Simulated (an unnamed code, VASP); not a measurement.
# Cross-check of VMo (Cmmm) between VASP and the unnamed code, part 2 of 2

One calculation is typed for both programs; each brings its own data sets. How far apart do they land? The cell is taken from a series of runs on this material, whose earlier steps may have relaxed, scaled, displaced or heated it; both programs get it as it stands.

VASP 6.6.1 and the unnamed code.

So far: Starting point; VASP: relaxation of cell and atoms, PBEsol.

**3. The unnamed code: relaxation of cell and atoms, PBEsol**

Level of this step: the unnamed code beside VASP: Kohn-Sham DFT, plane waves, PBEsol (unnamed code).

The unnamed code runs on its PAW soft_1 files.

The same cell, functional, mesh and smearing now go to the unnamed code.

The input, input.yaml:

```yaml
crystal:
  lattice:
    - [1.5372778, -2.2240281, 0.0]
    - [1.5372778, 2.2240281, 0.0]
    - [0.0, 0.0, 4.2290126]
  atoms:
    - { symbol: V, position: [0.5, 0.5, 0.5] }
    - { symbol: Mo, position: [0.0, 0.0, 0.0] }
basis:
  ecutwfc: 420
  xc_grid: 2
hamiltonian:
  xc: pbesol
  pseudopotentials: { kind: paw, paw: { folder: soft_1 }, xc_functional: pbe }
kpoints:
  mp_grid: { grid: [15, 15, 9] }
scf:
  occupations: { method: fermi_dirac, width: 0.05 }
  max_iter: 150
output:
  forces: true
  stress: true
relax:
  f_tol: 0.01
  max_steps: 60
  cell: {}
checkpoint:
  write: "../pbesol.run"
  compress: false
  write_wavefunctions: false
  write_every: 100000
```

Run with:

```bash
$ dft run input.yaml --threads 4 --pin off --max-ram 7536MiB --backend cpu --events-out ev --progress --plain --runs-dir out
```

Numbers of over 12 decimals in the logs are rounded to 6 here.

The log of the run:

```text
Engine: dft, aarch64-unknown-linux-gnu
Pseudopotentials: kind: paw
Pseudopotential: V, paw, valence charge 13, recommended cutoff 420 eV (normal), soft_1/V.paw
Pseudopotential: Mo, paw, valence charge 14, recommended cutoff 420 eV (normal), soft_1/Mo.paw
Functional definition: PBEsol
  exchange = pbesol_x
  correlation = pbesol_c
Crystal: 2 atoms, lattice volume = 28.918 Å³
Basis set: ecut = 420 eV, 585 PW (Γ), exchange–correlation on 40×40×60 points (8 copies of the dense FFT grid, shifted against one another)
Bands: 18, of which v1, the nominal top of the filled ones, is band 14 counted from 1 (13 counted from 0)
Symmetry: 8 space group operations
Space group: Cmmm (ITA 65), of the structure as read, at distance tolerance 3.1e-5 Å
k-points: 320 of 2025
Non-local potential: V, projectors of the file, l = 0: 3, l = 1: 2, l = 2: 3, l = 3: 1
Non-local potential: Mo, projectors of the file, l = 0: 3, l = 1: 2, l = 2: 2, l = 3: 1
PAW form: soft (Blöchl's): semilocal exchange-correlation on the pseudo side does not see the compensation charge
PAW frozen core: V, regenerated for the run's functional, and the local potential with it (the file was generated under x = pbe(κ = 0.804, μ = 0.219515), c = pbe(β = 0.066725))
PAW frozen core: Mo, regenerated for the run's functional, and the local potential with it (the file was generated under x = pbe(κ = 0.804, μ = 0.219515), c = pbe(β = 0.066725))
PAW one-centre angular grid: V, 590 points (default); XC on 64 Gauss nodes
PAW one-centre angular grid: Mo, 590 points (default); XC on 64 Gauss nodes
Initial density: superposition of atomic densities (chi_scale 0.1, normalization cell, long waves kept (reshape's long-wave potential 0.00 eV rms))
Initial wavefunctions: pseudopotential atomic-orbital guess
Functional: x = pbesol(κ = 0.804, μ = 0.123457), c = pbesol(β = 0.046)
SCF iter   1: F=—  HF=-7788.620836 eV  |F-HF|=—  |Δ(HF+E_count)|=         —  Δρ=3.01e-1  dr2=6.15e1  ethr=3.10e-3  ⟨swp⟩=4.4  Hψ=23100  notcnv=0
preconditioner: auto → none  [metal: Δε(μ)=0.005 eV  Ē_g=4.613 eV  σ=0.050 eV  W_gap=0.03  n_scr=6 (ndim 8)  ℏωp=22.9 eV  f_vac=0.000  D(μ)=1.91/eV (n_scr^D=22)  sad-step TF]
SCF iter   2: F=—  HF=-7787.426997 eV  |F-HF|=—  |Δ(HF+E_count)|=    1.19e0  Δρ=3.16e-1  dr2=6.12e1  ethr=3.10e-3  ⟨swp⟩=2.9  Hψ=13446  notcnv=0  defer=17
SCF iter   3: F=—  HF=-7783.445973 eV  |F-HF|=—  |Δ(HF+E_count)|=    3.98e0  Δρ=1.12e-1  dr2=4.95e0  ethr=3.10e-3  ⟨swp⟩=3.5  Hψ=14583  notcnv=0  defer=17
SCF iter   4: F=—  HF=-7783.046513 eV  |F-HF|=—  |Δ(HF+E_count)|=   3.99e-1  Δρ=2.94e-2  dr2=5.19e-1  ethr=3.10e-3  ⟨swp⟩=2.8  Hψ=12295  notcnv=0  defer=27
SCF iter   5: F=—  HF=-7782.992827 eV  |F-HF|=—  |Δ(HF+E_count)|=   5.37e-2  Δρ=1.08e-2  dr2=4.00e-2  ethr=1.92e-3  ⟨swp⟩=1.7  Hψ=6377  notcnv=0  defer=28
SCF iter   6: F=—  HF=-7782.988177 eV  |F-HF|=—  |Δ(HF+E_count)|=   4.65e-3  Δρ=1.21e-3  dr2=6.53e-4  ethr=1.48e-4  ⟨swp⟩=2.2  Hψ=8878  notcnv=0  defer=33
SCF iter   7: F=—  HF=-7782.988118 eV  |F-HF|=—  |Δ(HF+E_count)|=   5.91e-5  Δρ=3.51e-4  dr2=2.35e-5  ethr=2.42e-6  ⟨swp⟩=1.7  Hψ=6349  notcnv=0  defer=33
SCF iter   8: F=—  HF=-7782.988124 eV  |F-HF|=—  |Δ(HF+E_count)|=   6.44e-6  Δρ=3.41e-5  dr2=5.95e-7  ethr=8.71e-8  ⟨swp⟩=2.2  Hψ=8631  notcnv=0  defer=33
SCF iter   9: F=-7782.988124 eV  HF=-7782.988124 eV  |F-HF|=2.11e-8  |Δ(HF+E_count)|=   6.06e-8  Δρ=7.69e-6  dr2=2.29e-8  ethr=3.70e-10  ⟨swp⟩=4.0  Hψ=17508  notcnv=0
SCF 1 converged in 9 iterations: F = -7782.988124 eV  dr2 = 2.29e-8
  greatest PAW one-centre occupation: 1.000 electrons in one spin orbital (limit 2), on the V atom at site 0 (counted from 0), in its partial waves of l = 0
relax step   1: F+E_penalty+E_count = -7782.98812400 eV  Δ(F+E_penalty+E_count) = +0.000e0 eV  max|allowed force component| = 3.708e-29 eV/Å  Δτ_max = 0.0000 Å  P = -5.730 GPa  Ω = 28.918 Å³  (9 SCF iters, dr2 threshold 1.00e-7 eV, accepted)
[...]
relax step   2: F+E_penalty+E_count = -7782.99045102 eV  Δ(F+E_penalty+E_count) = -2.327e-3 eV  max|allowed force component| = 3.303e-30 eV/Å  Δτ_max = 0.0000 Å  P = +5.874 GPa  Ω = 27.544 Å³  energy of the carried Pulay correction = +8.027e-4 eV  (6 SCF iters, dr2 threshold 2.00e-7 eV, accepted)
[...]
relax step   3: F+E_penalty+E_count = -7783.00182731 eV  Δ(F+E_penalty+E_count) = -1.138e-2 eV  max|allowed force component| = 6.311e-30 eV/Å  Δτ_max = 0.0000 Å  P = -0.214 GPa  Ω = 28.222 Å³  energy of the carried Pulay correction = +4.016e-4 eV  (6 SCF iters, dr2 threshold 2.00e-7 eV, accepted)
[...]
relax step   4: F+E_penalty+E_count = -7783.00186127 eV  Δ(F+E_penalty+E_count) = -3.396e-5 eV  max|allowed force component| = 2.524e-29 eV/Å  Δτ_max = 0.0000 Å  P = -0.004 GPa  Ω = 28.198 Å³  energy of the carried Pulay correction = +4.161e-4 eV  (6 SCF iters, dr2 threshold 1.55e-7 eV, accepted)
[...]
relax step   5: F+E_penalty+E_count = -7783.00145357 eV  Δ(F+E_penalty+E_count) = +4.077e-4 eV  max|allowed force component| = 2.445e-29 eV/Å  Δτ_max = 0.0000 Å  P = -0.006 GPa  Ω = 28.198 Å³  stress off target by 4.81e-2 GPa  SCF on the basis re-selected at this cell (its energy is not comparable with the rows above)  (6 SCF iters)
basis re-selected at this cell: Δ(F+E_penalty+E_count) = +4.077e-4 eV, ΔP = -0.002 GPa vs the last step (what re-selecting the basis moved, of the pressure what is left beyond the Pulay correction that the steps carried, after the strain that the cell walked since its last selection, with what the two solves' SCF thresholds leave and, on support functions, any second-order correction that the steps lacked; it is no measure of the basis error at this ecutwfc). The dense FFT grid was sized anew with the basis: this SCF ran on 18×18×30 points, the steps before it on 20×20×30, so part of this shift can come from that change (see relax.cell in the input reference). [rest of the remark cut]
SCF converged after 6 iterations
Free energy (F): -7783.001454 eV
Harris-Foulkes:  -7783.001454 eV  (|F-HF|=1.82e-12)
Internal energy: -7782.988079 eV  (E = F + TS)
E sigma→0 (E₀):  -7782.994766 eV
Entropy (-TS):   -0.013375 eV (-6.688 meV/atom)
Fermi energy:    19.330059 eV
--- Per-component energies (eV) ---
  E_band       = -180.956184
  E_kinetic    = 720.511439
  E_local      = -1712.389655  (includes V_loc(G=0)·N_el)
  E_nonlocal   = 233.330851
  E_hartree    = 658.138733
  E_xc         = -290.596740
  E_vxc        = -365.871380  (∫ρ·V_xc dr)
  E_paw        = -4253.348712  (= ΣΔE_a)
  E_vpaw       = -372.816009  (= ΣTr[D̂ρ^β])
  E_aug_tail   = 0.001104  (compensation charges beyond the density's cutoff)
  E_ewald      = -3138.994076
  E_core_change = 0.358979  (= ΣΔE_core)
  E_smearing   = -0.013375  (= −TS)
  E_closure    = 0.000000  (closes the sum)
  Σ components = -7783.001454   (vs F -7783.001454, Δ=0.00e0)
--- Forces (eV/Å), atoms counted from 1 ---
  atom   1  V     -0.00000000     0.00000000     0.00000000
  atom   2  Mo    -0.00000000     0.00000000     0.00000000
  max |Σ_I F_I| component: 5.21e-29 eV/Å
--- Stress (GPa, compression-positive) ---
        0.016053      -0.000000       0.000000
        0.000000      -0.048141       0.000000
        0.000000       0.000000       0.015310
  P = ⅓ Tr σ = -0.0056 GPa (-0.056 kbar)
--- Relaxed structure (4 steps of the walk, 4 accepted, 1 SCFs on fresh bases) ---
  F+E_penalty+E_count = -7783.00145357 eV   max|allowed force component| = 2.445e-29 eV/Å   (the final SCF, on the basis selected at the relaxed cell)
  cell:  # Å, volume = 28.1975 Å³
    - [1.523703, -2.200459, 1.2377853930566944e-18]
    - [1.523703, 2.200459, 1.2377853930566936e-18]
    - [3.4051165139656026e-18, 0, 4.205016]
  atoms:
    - { symbol: V, position: [0.500000, 0.500000, 0.500000] }
    - { symbol: Mo, position: [0, 0, 0.0] }
```

Run time: 11 s. Hardware: 4 threads of Arm Neoverse V2, shared host; peak memory 0.45 GiB.

Reading the cycles: dr2 is the Hartree energy of the density residual (eV), the measure of convergence; HF is the Harris–Foulkes estimate of the energy, which meets the free energy F at convergence.

**4. Comparison**

Known differences besides the potentials themselves: the cutoff is 420 eV in the unnamed code and 600 eV in VASP; the unnamed code makes its cores anew for this functional, VASP keeps those of its PBE data sets; the unnamed code adds a Pulay correction to the stress that steers its cell, VASP none. Total energies have different zeros and are not compared.

Both answers:

```csv
quantity,unnamed code,VASP,difference
volume (Å³),28.20,28.23,-0.13 %
"edge a after relaxation, in the typed setting (Å)",2.676,2.677,-0.01 %
"edge c after relaxation, in the typed setting (Å)",4.205,4.209,-0.10 %
```

**5. What came out**

| Item | Value |
| --- | --- |
| difference in volume (relaxation of cell and atoms, PBEsol) | -0.13 % |

**Reading.** The difference in volume is -0.13 % (relaxation of cell and atoms, PBEsol), within the 1.2 % picked in this series as the mark of a large difference, as far as the stopping tolerances let one tell. Such differences can come from data sets, numerical settings and the points named under the comparisons, not from the functional's error against experiment.

[Lines on the potential files, build, host, timing and source positions are cut from VASP's logs without a mark.]

[Logs are printed without paths, hosts, clocks, repeated set-up lines and the standing remarks that a program may print on its own settings, such as how far it seeks lower states.]

[Hosts, paths, dates, database ids (printed as entryN), source tags and the programs' standing remarks are cut or masked in the printed files.]

[VASP runs that did not converge can be left out without a line of their own.]
